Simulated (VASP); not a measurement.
# PbSe (Clausthalite) with PBE + D3(BJ): from relaxation to properties, part 2 of 3

Aim: relax PbSe (Clausthalite), then compute properties on the relaxed cell. The start is a cell from a database of measured crystal structures.

VASP 6.6.1; PBE with D3(BJ); plane waves and PAW (Pb_d, Se).

So far, gap on the k-mesh (eV): step 2 (relaxing cell and atoms (PBE + D3(BJ))) 0.308. The relaxed cell has a = 6.131 Å (conventional setting).

### 4. Bands along the symmetry lines (PBE + D3(BJ))

The mesh alone shows little of the dispersion and can miss band extrema, so KPOINTS_OPT adds a path through the symmetry points after the self-consistent cycle.

Contents of INCAR:

```
SYSTEM = PbSe
PREC = Accurate
ENCUT = 400
EDIFF = 1E-06
NELM = 100
ISMEAR = 0
SIGMA = 0.05
LREAL = .FALSE.
ALGO = Normal
GGA = PE
IVDW = 12
NBANDS = 22
LORBIT = 11
LWAVE = .FALSE.
LCHARG = .FALSE.
KPAR = 2
```

Contents of POSCAR:

```
PbSe
1.0
    0.0000000000      3.0653755979      3.0653755979
    3.0653755979      0.0000000000      3.0653755979
    3.0653755979      3.0653755979      0.0000000000
Pb Se
1 1
Direct
    0.0000000000      0.0000000000      0.0000000000
    0.5000000000      0.5000000000      0.5000000000
```

Contents of KPOINTS:

```
Automatic mesh
0
Gamma
6 6 6
0 0 0
```

Contents of KPOINTS_OPT:

```
Line mode
16
Line-mode
Reciprocal
  0.00000000   0.00000000   0.00000000 GAMMA
  0.50000000   0.00000000   0.50000000 X

  0.50000000   0.00000000   0.50000000 X
  0.50000000   0.25000000   0.75000000 W

  0.50000000   0.25000000   0.75000000 W
  0.37500000   0.37500000   0.75000000 K

  0.37500000   0.37500000   0.75000000 K
  0.00000000   0.00000000   0.00000000 GAMMA

  0.00000000   0.00000000   0.00000000 GAMMA
  0.50000000   0.50000000   0.50000000 L

  0.50000000   0.50000000   0.50000000 L
  0.62500000   0.25000000   0.62500000 U

  0.62500000   0.25000000   0.62500000 U
  0.50000000   0.25000000   0.75000000 W

  0.50000000   0.25000000   0.75000000 W
  0.50000000   0.50000000   0.50000000 L

  0.50000000   0.50000000   0.50000000 L
  0.37500000   0.37500000   0.75000000 K

  0.62500000   0.25000000   0.62500000 U
  0.50000000   0.00000000   0.50000000 X
```

Potentials, in the order of the species: Pb_d and Se (PBE family, release 64).

Command:

```console
mpirun -np 2 vasp_std
```

Log:

```text
[... set-up lines as in an earlier step ...]
 entering main loop
       N       E                     dE             d eps       ncg     rms          rms(c)
DAV:   1     0.157638679205E+03    0.15764E+03   -0.78221E+03   704   0.772E+02
DAV:   2     0.374717406438E+01   -0.15389E+03   -0.14324E+03   778   0.248E+02
DAV:   3    -0.818271915067E+01   -0.11930E+02   -0.11853E+02   882   0.742E+01
DAV:   4    -0.846490221276E+01   -0.28218E+00   -0.28205E+00   824   0.119E+01
DAV:   5    -0.847450365943E+01   -0.96014E-02   -0.96011E-02   992   0.224E+00    0.277E+00
DAV:   6    -0.818640882506E+01    0.28809E+00   -0.56562E-01  1080   0.444E+00    0.158E+00
DAV:   7    -0.818198276812E+01    0.44261E-02   -0.11170E-01   898   0.130E+00    0.855E-01
DAV:   8    -0.818530455108E+01   -0.33218E-02   -0.11625E-02   840   0.932E-01    0.141E-01
DAV:   9    -0.818489840210E+01    0.40615E-03   -0.24584E-03  1084   0.390E-01    0.521E-02
DAV:  10    -0.818494607171E+01   -0.47670E-04   -0.25930E-04   860   0.717E-02    0.205E-02
DAV:  11    -0.818495823206E+01   -0.12160E-04   -0.54669E-05   862   0.566E-02    0.124E-02
DAV:  12    -0.818495803697E+01    0.19508E-06   -0.29323E-06   944   0.106E-02
   1 F= -.89180576E+01 E0= -.89180576E+01  d E =-.797330E-07
 Start KPOINTS_OPT (optional k-point list driver)
k-point batch [1-16\160]
       N       E                     dE             ncg
DAV:   1     0.817462395828E+03   -0.42496E+04      704
DAV:   2    -0.177403807594E+04   -0.25915E+04      770
DAV:   3    -0.196894458343E+04   -0.19491E+03      830
DAV:   4    -0.197374957285E+04   -0.48050E+01      866
DAV:   5    -0.197392856254E+04   -0.17899E+00     1006
DAV:   6    -0.197393306059E+04   -0.44980E-02      930
DAV:   7    -0.197393313705E+04   -0.76456E-04     1032
DAV:   8    -0.197393313748E+04   -0.43214E-06      664
[...]
k-point batch [145-160\160]
       N       E                     dE             ncg
DAV:   1     0.531737451911E+03   -0.88075E+04      718
DAV:   2    -0.187383196629E+04   -0.24056E+04      784
DAV:   3    -0.206113115501E+04   -0.18730E+03      894
DAV:   4    -0.206569279292E+04   -0.45616E+01      860
DAV:   5    -0.206585508272E+04   -0.16229E+00      968
DAV:   6    -0.206586343159E+04   -0.83489E-02      960
DAV:   7    -0.206586362456E+04   -0.19297E-03     1020
DAV:   8    -0.206586362567E+04   -0.11101E-05      760
DAV:   9    -0.206586362584E+04   -0.16621E-06      582
```

Run time: 25 s. Hardware: 2 MPI ranks of Intel Xeon 6975P-C (Granite Rapids), shared host; peak memory 0.33 GiB.

OUTCAR, selected parts (step 4):

```text
The static configuration has the point symmetry O_h .

 Found     16 irreducible k-points:

   k-points           NKPTS =     16   k-points in BZ     NKDIM =     16   number of bands    NBANDS=     22

   NELECT =      20.0000    total number of electrons

 E-fermi :   5.1603

 k-point     1 :       0.0000    0.0000    0.0000
  band No.  band energies     occupation
    ...
      6      -8.5461      2.00000
      7      -1.3008      2.00000
      8       3.1517      2.00000
      9       3.1517      2.00000
     10       3.1517      2.00000
     11       9.7129      0.00000
     12       9.7129      0.00000
     13       9.7129      0.00000
     14      11.5369      0.00000
     15      11.5369      0.00000
    ...

 k-point     2 :       0.1667    0.0000    0.0000
  band No.  band energies     occupation
    ...
      6      -8.3407      2.00000
      7      -1.9480      2.00000
      8       3.2239      2.00000
      9       3.2239      2.00000
     10       3.5950      2.00000
     11       8.1410      0.00000
     12       8.6701      0.00000
     13       8.6701      0.00000
     14      11.3405      0.00000
     15      12.1127      0.00000
    ...

 Edisp (eV)   -0.73310

  Total      -0.00398    -0.00398    -0.00398     0.00000     0.00000    -0.00000
  in kB      -0.11060    -0.11060    -0.11060     0.00000     0.00000    -0.00000
  external pressure =       -0.11 kB  Pullay stress =        0.00 kB

 POSITION                                       TOTAL-FORCE (eV/Angst)
 -----------------------------------------------------------------------------------
      0.00000      0.00000      0.00000        -0.000000     -0.000000     -0.000000
      3.06538      3.06538      3.06538         0.000000      0.000000      0.000000
 -----------------------------------------------------------------------------------
    total drift:                               -0.000000      0.000000      0.000000

  FREE ENERGIE OF THE ION-ELECTRON SYSTEM (eV)
  ---------------------------------------------------
  free  energy   TOTEN  =        -8.9180576239 eV

  energy  without entropy=       -8.9180575441  energy(sigma->0) =       -8.91805758

[... 8 parts as in an earlier step ...]

[... 5 further parts left out ...]
```

Spin-orbit coupling is off here; with elements this heavy it splits and shifts levels by tenths of an eV or more.

Numbers from this step:

* bands: 22
* pressure: -0.01106 GPa
* least gap on mesh and path: 0.3078 eV
* least direct gap on mesh and path: 0.3078 eV
* conduction bottom at k: 0.5, 0.5, 0.5
* least direct gap at k: 0.5, 0.5, 0.5

Electronic bands along the path, in eV, zero at the valence-band top; v1 is the highest filled band, c1 the lowest empty one:

```
          point     v4     v3     v2     v1    c1    c2    c3    c4
              Γ  -6.31  -1.85  -1.85  -1.85  4.71  4.71  4.71  6.53
0.47 of the way  -7.30  -2.51  -2.51  -1.34  2.17  4.68  4.70  4.70
              X  -7.37  -4.94  -3.20  -3.20  3.72  5.60  5.60  6.03
0.53 of the way  -7.75  -4.71  -3.57  -2.10  3.65  4.18  5.67  6.20
              W  -8.00  -4.19  -4.19  -0.78  1.90  4.95  4.95  7.72
0.47 of the way  -8.00  -4.44  -3.64  -1.32  2.46  4.49  5.28  6.65
              K  -8.02  -4.54  -2.70  -2.37  3.39  4.01  5.43  5.83
0.47 of the way  -7.89  -2.98  -1.36  -0.39  1.17  2.11  4.23  7.31
              Γ  -6.31  -1.85  -1.85  -1.85  4.71  4.71  4.71  6.53
0.47 of the way  -7.43  -1.71  -1.71  -1.11  2.35  3.06  3.06  6.47
              L  -8.77  -1.45  -1.45   0.00  0.31  1.71  1.71  8.55
0.47 of the way  -8.55  -3.01  -1.95  -1.26  1.69  2.52  3.73  7.57
              U  -8.02  -4.54  -2.70  -2.37  3.39  4.01  5.43  5.83
0.47 of the way  -8.01  -4.46  -3.52  -1.45  2.60  4.43  5.32  6.49
              W  -8.00  -4.19  -4.19  -0.78  1.90  4.95  4.95  7.72
0.47 of the way  -8.41  -3.34  -2.99  -0.82  1.46  3.62  4.24  7.59
              L  -8.77  -1.45  -1.45   0.00  0.31  1.71  1.71  8.55
0.47 of the way  -8.55  -3.01  -1.95  -1.26  1.69  2.52  3.73  7.57
              K  -8.02  -4.54  -2.70  -2.37  3.39  4.01  5.43  5.83
      jump to U  -8.02  -4.54  -2.70  -2.37  3.39  4.01  5.43  5.83
0.47 of the way  -7.61  -4.82  -3.05  -2.93  3.87  5.02  5.31  5.84
              X  -7.37  -4.94  -3.20  -3.20  3.72  5.60  5.60  6.03
```

Of the projections kept (Pb, Se), the largest for each band there; the rest of the weight can lie on other orbitals:

| point | v4 | v3 | v2 | v1 | c1 | c2 | c3 | c4 |
| --- | --- | --- | --- | --- | --- | --- | --- | --- |
| Γ | Pb 0.69 | Se 0.86 | Se 0.86 | Se 0.86 | Pb 0.84 | Pb 0.84 | Pb 0.84 | Se 0.52 |
| X | Pb 0.93 | Se 0.65 | Se 0.74 | Se 0.74 | Pb 0.56 | Pb 0.60 | Pb 0.60 | Se 0.66 |
| W | Pb 0.95 | Se 0.68 | Se 0.68 | Se 0.82 | Pb 0.86 | Se 0.70 | Se 0.70 | Pb 0.74 |
| K | Pb 0.93 | Se 0.67 | Se 0.78 | Se 0.61 | Se 0.54 | Pb 0.64 | Se 0.67 | Pb 0.75 |
| Γ | Pb 0.69 | Se 0.86 | Se 0.86 | Se 0.86 | Pb 0.84 | Pb 0.84 | Pb 0.84 | Se 0.52 |
| L | Pb 0.89 | Se 0.95 | Se 0.95 | Se 0.62 | Pb 0.70 | Pb 0.92 | Pb 0.92 | Se 0.73 |

The electronic bands as a text plot (rows in eV, shown from -8.0 to 6.3 only):

```
    6.0 | +      +++    +                     ++             + ++
    5.4 |  +   ++++ ++ +++                    ++++           ++++
    4.8 |+++++++     ++   ++     ++          +   ++++       +
    4.2 |+   +++   ++  ++   +++++  ++          ++   ++     +  +
    3.6 |       +++      +      +   ++      + ++             ++++
    3.0 | +   +     +   +++    +     ++      ++ +    ++   + ++
    2.4 |  + +         +  +++ ++       +   +++        ++ ++++
    1.8 |   +        ++    + ++       + +++++    ++++  +++ +
    1.2 |                   ++         +             ++   +
    0.6 |                               ++++           + +
    0.0 |                                **             +
   -0.5 |             *     ***        **  *      ****** *
   -1.1 | ***        * *   * ***     **     *    *        **
   -1.7 |**  *      *     ***  ***************  *      **** *
   -2.3 |  ** *    *    ***   **           * ***      *   ****
   -2.9 |    ******     *    *              *  *     *        ***
   -3.5 |      *  ***  *   **                *  *   *      *
   -4.1 |            **  **                   *  ***        *
   -4.7 |       *****  **                      **            ****
   -5.3 |
   -5.9 |
   -6.5 |***                    *****
   -7.1 |   *    *             *     *                          *
   -7.7 |    **** *****      **       *          **           **
         Γ       X    W  K        Γ      L     U  W     L   K|U X
```

The path finds the gap of the mesh within 0.02 eV, so the mesh comes close to both band edges.

### 5. Density of states (PBE + D3(BJ))

Here the states are counted by energy and projected on the atoms. The mesh is finer than in the run before.

Edit INCAR of step 4 so:

```diff
@@ -5,3 +5,3 @@
 NELM = 100
-ISMEAR = 0
+ISMEAR = -5
 SIGMA = 0.05
@@ -16 +16,2 @@
 KPAR = 2
+NEDOS = 2001
```

POSCAR is that of step 4.

Contents of KPOINTS:

```
Automatic mesh
0
Gamma
9 9 9
0 0 0
```

Command:

```console
mpirun -np 2 vasp_std
```

Log:

```text
[... set-up lines as in an earlier step ...]
 entering main loop
       N       E                     dE             d eps       ncg     rms          rms(c)
DAV:   1     0.157112425326E+03    0.15711E+03   -0.78656E+03  1564   0.765E+02
DAV:   2     0.334536790900E+01   -0.15377E+03   -0.14613E+03  1618   0.243E+02
DAV:   3    -0.818653493775E+01   -0.11532E+02   -0.11439E+02  1896   0.733E+01
DAV:   4    -0.846354844299E+01   -0.27701E+00   -0.27684E+00  1842   0.119E+01
DAV:   5    -0.847324078718E+01   -0.96923E-02   -0.96919E-02  2094   0.226E+00    0.277E+00
DAV:   6    -0.818354780669E+01    0.28969E+00   -0.56632E-01  2398   0.446E+00    0.158E+00
DAV:   7    -0.817896867035E+01    0.45791E-02   -0.11093E-01  1946   0.130E+00    0.850E-01
DAV:   8    -0.818233615907E+01   -0.33675E-02   -0.11495E-02  1804   0.928E-01    0.135E-01
DAV:   9    -0.818195765948E+01    0.37850E-03   -0.23763E-03  2370   0.384E-01    0.525E-02
DAV:  10    -0.818200253030E+01   -0.44871E-04   -0.25390E-04  1804   0.710E-02    0.202E-02
DAV:  11    -0.818201519650E+01   -0.12666E-04   -0.54041E-05  1912   0.565E-02    0.130E-02
DAV:  12    -0.818201492419E+01    0.27231E-06   -0.27971E-06  2000   0.998E-03
   1 F= -.89151145E+01 E0= -.89151145E+01  d E =0.000000E+00
```

Wall time 6.2 s (2 MPI ranks); peak memory 0.33 GiB.

From OUTCAR (step 5):

```text
   k-points           NKPTS =     35   k-points in BZ     NKDIM =     35   number of bands    NBANDS=     22

   NELECT =      20.0000    total number of electrons

 E-fermi :   4.8393

 k-point     1 :       0.0000    0.0000    0.0000
  band No.  band energies     occupation
    ...
      6      -8.5436      2.00000
      7      -1.2999      2.00000
      8       3.1540      2.00000
      9       3.1540      2.00000
     10       3.1540      2.00000
     11       9.7131      0.00000
     12       9.7131      0.00000
     13       9.7131      0.00000
     14      11.5377      0.00000
     15      11.5377      0.00000
    ...

 Edisp (eV)   -0.73310

  Total       0.00627     0.00627     0.00627    -0.00000     0.00000     0.00000
  in kB       0.17434     0.17434     0.17434    -0.00000     0.00000     0.00000
  external pressure =        0.17 kB  Pullay stress =        0.00 kB

 POSITION                                       TOTAL-FORCE (eV/Angst)
 -----------------------------------------------------------------------------------
      0.00000      0.00000      0.00000         0.000000      0.000000      0.000000
      3.06538      3.06538      3.06538        -0.000000      0.000000     -0.000000
 -----------------------------------------------------------------------------------
    total drift:                               -0.000000      0.000000      0.000000

  FREE ENERGIE OF THE ION-ELECTRON SYSTEM (eV)
  ---------------------------------------------------
  free  energy   TOTEN  =        -8.9151145111 eV

  energy  without entropy=       -8.9151145111  energy(sigma->0) =       -8.91511451

[... 6 parts as in an earlier step ...]

[... 10 further parts left out ...]
```

This step gave:

* irreducible k-points: 35
* free energy (TOTEN): -8.915 eV
* Fermi energy: 4.839 eV
* pressure: 0.01743 GPa
* valence top at k: 0.4444, 0, 0
* conduction bottom at k: 0.4444, 0, 0
* least direct gap at k: 0.4444, 0, 0
* gap on the k-mesh: 0.6988 eV
* least direct gap on the k-mesh: 0.6988 eV

The density of states has structure finer than the step of the table below, so its rows give means over 1 eV, whole bins alone (the curve runs from -12.0 to 8.52 eV). Peaks (eV: height): total -8.1: 2.40, -1.7: 2.24, -0.7: 2.34, 4.4: 3.43; Se p -8.1: 0.119, -1.7: 0.964, -0.7: 0.971, 4.4: 0.683; Pb p -2.8: 0.219, 1.8: 0.428, 4.4: 0.843; Pb s -7.9: 1.43, -0.7: 0.276; Se s -7.5: 0.12, -0.7: 0.0156, 1.8: 0.0805.

States under -12.0 eV and over 8.5 eV are left out. The density of states by energy, zero at the valence-band top; means over each step; values in states/eV/cell:

```
energy (eV)   total     Se p     Pb p     Pb s     Se s
        -10       0        0        0        0        0
         -9  0.0173  0.00109   1.3e-5  0.00974   2.2e-4
         -8    1.60   0.0757  0.00301    0.943   0.0653
         -7   0.369   0.0129   8.4e-4    0.207   0.0514
         -6  0.0143   2.3e-4   1.6e-5  0.00787  0.00336
         -5  0.0302  0.00778  0.00402   3.5e-4   1.4e-5
         -4   0.678    0.192   0.0857  0.00815  0.00182
         -3    1.59    0.538    0.177   0.0188  0.00613
         -2    2.01    0.814    0.160   0.0441  0.00851
         -1    1.54    0.631   0.0778    0.153  0.00984
          0   0.164   0.0608  0.00847   0.0260  0.00180
          1   0.241   0.0213   0.0646  0.00366   0.0168
          2    1.21    0.103    0.399   0.0116   0.0541
          3    1.36    0.170    0.459   0.0157   0.0206
          4    1.93    0.350    0.523   0.0172  0.00831
          5    1.22    0.307    0.276  0.00656  0.00290
          6   0.859    0.100    0.173  0.00409  0.00288
          7   0.983   0.0284    0.131  0.00418  0.00495
          8   0.718   0.0188   0.0487  0.00308  0.00249
```

The gap on this mesh is 0.70 eV, over the 0.31 eV of the band run, since this mesh misses a band edge. In the top eV of the valence band the largest shares in the PAW spheres are Se p 40 % and Pb s 13 %; in the lowest eV of the conduction band, Pb p 28 %, Se p 9 % and Se s 7 %. The rest lies in smaller channels or between the spheres.

(Part 2 of 3 ends here.)

[Lines on the potential files, build, host, timing and source positions are cut from VASP's logs without a mark.]

[Logs are printed without paths, hosts, clocks, repeated set-up lines and the standing remarks that a program may print on its own settings, such as how far it seeks lower states.]

[Hosts, paths, dates, database ids (printed as entryN), source tags and the programs' standing remarks are cut or masked in the printed files.]

[A measured line is paired with the nearest computed mode of its activity, which favours agreement.]

[In band tables of VASP the shares of atoms and orbitals are scaled to a sum of 1 inside the atoms' spheres.]
